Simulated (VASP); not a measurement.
# NiRh (R-3m) in VASP: further runs, part 2 of 2

VASP 6.6.1. The steps go on from the part before.

### 4 Single point, PBEsol, collinear spin, ferromagnetic start (10.08 Å³/atom)

This run uses another cell than the first one, of 10.08 Å³/atom.

INCAR

```
PREC     = Accurate       # precision mode
ENCUT    = 520            # plane-wave cutoff, eV
EDIFF    = 1E-7           # SCF threshold, eV
ISMEAR   = -1             # smearing method
SIGMA    = 0.05           # smearing width, eV
LREAL    = False          # projectors in reciprocal space
LASPH    = True           # aspherical terms in the spheres
NELM     = 150            # most SCF steps
ALGO     = Normal         # electronic algorithm
ISIF     = 2              # what is computed and relaxed
LWAVE    = False          # write WAVECAR
LCHARG   = True           # write CHGCAR
ISPIN    = 2              # spin polarisation
MAGMOM   = 1.5 1          # initial moments
LORBIT   = 11             # projections on sites
LMAXMIX  = 4              # l up to which the mixer works
GGA      = PS             # functional
LELF     = True           # ELF
LVHAR    = True         
NBANDS   = 24             # bands
```

KPOINTS

```
Automatic mesh
0
Gamma
  15 15 15
```

POSCAR

```
NiRh
1.0
    1.2300111983      0.7101472964      3.8485167545
   -1.2300111983      0.7101472964      3.8485167545
    0.0000000000     -1.4202945928      3.8485167545
Ni Rh
1 1
Direct
    0.0000000000      0.0000000000      0.0000000000
    0.5000000000      0.5000000000      0.5000000000
```

Potentials or basis: VASP PAW PBE potentials, release 64 (Ni, Rh_pv).

Launch:

```
> cat potpaw_PBE.64/Ni/POTCAR potpaw_PBE.64/Rh_pv/POTCAR > POTCAR
> mpirun -np 1 vasp_std > vasp.out
```

OUTCAR:

```text
PREC = Accurate
   ENCUT = 520
   EDIFF = 1E-7
   ISMEAR = -1
   LREAL = False
   LASPH = True
   NELM = 150
   ISIF = 2
   ISPIN = 2
   LORBIT = 11
   GGA = PS

 ion  position               nearest neighbor table
   1  0.000  0.000  0.000-   2 2.39   2 2.39   2 2.39   2 2.39   2 2.39   2 2.39
   2  0.500  0.500  0.500-   1 2.39   1 2.39   1 2.39   1 2.39   1 2.39   1 2.39

  LATTYP: Found a trigonal (rhomboedric) cell.
 ALAT       =     4.1022332869
 COS(alpha) =     0.8201926594

  Lattice vectors:

 A1 = (   1.2300111983,   0.7101472964,   3.8485167545)
 A2 = (  -1.2300111983,   0.7101472964,   3.8485167545)
 A3 = (   0.0000000000,  -1.4202945928,   3.8485167545)

Analysis of symmetry for initial positions (statically):
=====================================================================
 Subroutine PRICEL returns:
 Original cell was already a primitive cell.

 Routine SETGRP: Setting up the symmetry group for a
 trigonal (rhombohedral) supercell.

 Subroutine GETGRP returns: Found 12 space group operations
 (whereof 12 operations were pure point group operations)
 out of a pool of 12 trial point group operations.

The static configuration has the point symmetry D_3d.

Analysis of symmetry for dynamics (positions and initial velocities):
=====================================================================
 Subroutine PRICEL returns:
 Original cell was already a primitive cell.

 Routine SETGRP: Setting up the symmetry group for a
 trigonal (rhombohedral) supercell.

 Subroutine GETGRP returns: Found 12 space group operations
 (whereof 12 operations were pure point group operations)
 out of a pool of 12 trial point group operations.

The dynamic configuration has the point symmetry D_3d.

Analysis of structural, dynamic, and magnetic symmetry:
=====================================================================
 Subroutine PRICEL returns:
 Original cell was already a primitive cell.

 Routine SETGRP: Setting up the symmetry group for a
 trigonal (rhombohedral) supercell.

 Subroutine GETGRP returns: Found 12 space group operations
[... 139 lines left out ...]

 number of electron      25.0000006 magnetization       0.0011529

 Free energy of the ion-electron system (eV)
  ---------------------------------------------------
  ext. energy  EPLUGINS =         0.00000000
  ---------------------------------------------------
  free energy    TOTEN  =       -13.35249043 eV

  energy without entropy =      -13.33094698  energy(sigma->0) =      -13.34171871

 E-fermi :  14.2040     XC(G=0): -15.1401

 val. band max:       14.2019869219   @ k =  -0.1333  -0.2667   0.0667
 cond. band min:      14.2048112474   @ k =  -0.2667   0.1333   0.0667
 fundamental gap:      0.0028243255
 Fermi energy:        14.2040201186

 spin component 1

 k-point     1 :       0.0000    0.0000    0.0000
  band No.  band energies     occupation
      1     -33.0209      1.00000
      2     -32.3709      1.00000
      3     -32.3709      1.00000
      4       4.2736      1.00000
      5       6.8859      1.00000
      6      10.0931      1.00000
[... 637 lines left out ...]
     23      40.2245      0.00000
     24      41.9704      0.00000

 [... further k-points ...]

 spin component 2

 k-point     1 :       0.0000    0.0000    0.0000
  band No.  band energies     occupation
      1     -33.0206      1.00000
      2     -32.3707      1.00000
      3     -32.3707      1.00000
      4       4.2737      1.00000
      5       6.8861      1.00000
      6      10.0934      1.00000
[... 637 lines left out ...]
     23      40.2247      0.00000
     24      41.9705      0.00000

 [... further k-points ...]
[... 5 lines left out ...]
  --------------------------------------------------------------------------------------
  -------------------------------------------------------------------------------------
  Total        9.3558300      9.3558300      9.5620724     -0.0000000     -0.0000000      0.0000000
  in kB      743.1744449    743.1744448    759.5571828     -0.0000000     -0.0000000      0.0000000
  external PRESSURE =     748.6353575 kB  Pullay stress =       0.0000000 kB

 VOLUME and BASIS-vectors are now :
 -----------------------------------------------------------------------------
  energy-cutoff  :      520.00
  volume of cell :       20.17
      direct lattice vectors                 reciprocal lattice vectors
     1.230011198  0.710147296  3.848516754     0.406500364  0.234693095  0.086613455
    -1.230011198  0.710147296  3.848516754    -0.406500364  0.234693095  0.086613455
     0.000000000 -1.420294593  3.848516754     0.000000000 -0.469386189  0.086613455

 POSITION                                       TOTAL-FORCE (eV/Angst)
 -----------------------------------------------------------------------------------
      0.00000      0.00000      0.00000         0.000000      0.000000     -0.000000
      0.00000      0.00000      5.77278        -0.000000     -0.000000      0.000000
 -----------------------------------------------------------------------------------
    total drift:                               -0.000000      0.000000      0.000000

  FREE ENERGIE OF THE ION-ELECTRON SYSTEM (eV)
  ---------------------------------------------------
  free  energy   TOTEN  =       -13.3524904330 eV

  energy  without entropy=      -13.3309469816  energy(sigma->0) =      -13.34171871

 total charge

# of ion       s       p       d       tot
------------------------------------------
    1        0.573   0.696   8.457   9.726
    2        0.533   6.476   7.314  14.323
--------------------------------------------------
tot          1.106   7.172  15.771  24.049

 magnetization (x)

# of ion       s       p       d       tot
------------------------------------------
    1       -0.000  -0.000   0.000   0.000
    2       -0.000  -0.000   0.000   0.000
--------------------------------------------------
tot         -0.000  -0.000   0.001   0.001
```

OSZICAR:

```text
N       E                     dE             d eps       ncg     rms          rms(c)
DAV:   1     0.193635190872E+03    0.19364E+03   -0.12957E+04 36544   0.138E+03
DAV:   2    -0.772218508429E+01   -0.20136E+03   -0.19201E+03 35312   0.345E+02
DAV:   3    -0.149787986368E+02   -0.72566E+01   -0.71866E+01 42008   0.716E+01
DAV:   4    -0.150503667718E+02   -0.71568E-01   -0.71548E-01 34312   0.682E+00
DAV:   5    -0.150519505951E+02   -0.15838E-02   -0.15838E-02 37152   0.102E+00    0.259E+01
DAV:   6    -0.188220368118E+02   -0.37701E+01   -0.48944E+01 40456   0.898E+01    0.260E+01
DAV:   7    -0.133767816285E+02    0.54453E+01   -0.13114E+01 41200   0.680E+01    0.629E+00
DAV:   8    -0.133549888220E+02    0.21793E-01   -0.27006E-01 35792   0.397E+00    0.245E+00
DAV:   9    -0.133517548553E+02    0.32340E-02   -0.25419E-02 47256   0.175E+00    0.939E-01
DAV:  10    -0.133521829635E+02   -0.42811E-03   -0.43314E-03 47280   0.701E-01    0.320E-01
DAV:  11    -0.133524299605E+02   -0.24700E-03   -0.94600E-04 47008   0.339E-01    0.106E-01
DAV:  12    -0.133524896310E+02   -0.59671E-04   -0.13756E-04 48224   0.135E-01    0.500E-02
DAV:  13    -0.133524923578E+02   -0.27268E-05   -0.13528E-05 48880   0.384E-02    0.150E-02
DAV:  14    -0.133524903557E+02    0.20021E-05   -0.45304E-06 43976   0.226E-02    0.840E-03
DAV:  15    -0.133524904330E+02   -0.77247E-07   -0.68339E-07 31864   0.941E-03
   1 F= -.13352490E+02 E0= -.13341719E+02  d E =-.215435E-01  mag=     0.0006
```

Wall time 8.8 min (1 thread of Oxide Virtual Turin-like, shared host); peak memory 0.38 GiB.

Results:

| Property | Result |
| --- | --- |
| Free energy | -13.3525 eV |
| Pressure | 74.9 GPa |
| Net moment | 0.00 μB per cell |
| Valence electrons inside the program's atomic spheres | Ni 9.73; Rh 14.32 |

Stress tensor (GPa, compression positive):
```
74.32  0.00  0.00
 0.00 74.32  0.00
 0.00  0.00 75.96
```

Caveat: the cell stands under pressure; the moments typed at the start vanished in this run; the PAW data sets were made with another functional, which shifts forces and pressure a little.
